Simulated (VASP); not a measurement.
# MnCuO2 (Crednerite): free energy less that at the narrowest width against gaussian width σ, fitted and tested on a withheld row

The database entry behind the starting cell differs from later determinations by our own check (a about 1 % short, old inner coordinates), so it need not match the best structure at ambient conditions.

System: MnCuO2 (Crednerite), 1 Mn, 1 Cu and 2 O in the cell. From the study “How plane-wave cutoff and smearing change a VASP run on MnCuO2 (Crednerite)”.

Method: convergence of r2SCAN results with the smearing; plane waves and PAW (VASP 6.6.1).

One cell and one 9×9×4 mesh.

Computed values, one withheld:

| Gaussian width σ (eV) | free energy less that at the narrowest width (meV/atom) |
| --- | --- |
| 0.01 | 0.00 |
| 0.05 | -0.07 |
| 0.1 | -0.20 |
| 0.2 | ? |
| 0.5 | -6.69 |

What free energy less that at the narrowest width should the row at gaussian width σ = 0.2 eV hold? Fit a suitable law to the other rows.

**Law.** In a metal whose density of states N is smooth at the Fermi level, smearing lowers the free energy by N σ²/4; the slope and curvature of N add a term in σ⁴, so the fit is a parabola in s = σ². In symbols, F = c0 + c1 s + c2 s², with free energy less that at the narrowest width in meV/atom.

**Fit.** Least squares on 4 rows gives c0 = -0.008237, c1 = -19.2143 and c2 = -30.051.

| Gaussian width σ (eV) | s | computed | fit | computed − fit |
| --- | --- | --- | --- | --- |
| 0.01 | 1.000e-4 | 0.00 | -0.010 | 0.010 |
| 0.05 | 0.0025 | -0.07 | -0.056 | -0.014 |
| 0.1 | 0.01 | -0.20 | -0.203 | 0.003 |
| 0.5 | 0.25 | -6.69 | -6.690 | 0.000 |

The linear term gives N = 0.077 states per eV and atom, an average over the width; on a finite mesh the narrowest widths see single levels, not a smooth N.

**Prediction.** At gaussian width σ = 0.2 eV, s = 0.04, so the law predicts -0.825 meV/atom. The computed value is -0.72 meV/atom, 0.105 above the prediction. The row lies between fitted rows, so this is an interpolation.

So the prediction fails: the law follows the fitted rows but not this one.

Wall times in the study that this comes from, which may hold more runs than are used here (VASP, SCF, r2SCAN, spin-polarised, MnCuO2, 4 atoms, k-mesh 9×9×4), all on 4 MPI ranks of Intel Xeon 6975P-C (Granite Rapids), shared host:

| cutoff | runs | wall time |
| --- | --- | --- |
| 240 eV | 1 | 49 s |
| 300 eV | 1 | 92 s |
| 360 eV | 1 | 1.8 min |
| 400 eV | 1 | 2 min |
| 460 eV | 1 | 2 min |
| 520 eV | 12 | 2.1 to 2.4 min each |
| 640 eV | 1 | 4.3 min |
| 800 eV | 1 | 6.1 min |

[Hosts, paths, dates, database ids (printed as entryN), source tags and the programs' standing remarks are cut or masked in the printed files.]

[A measured line is paired with the nearest computed mode of its activity, which favours agreement.]

[In band tables of VASP the shares of atoms and orbitals are scaled to a sum of 1 inside the atoms' spheres.]
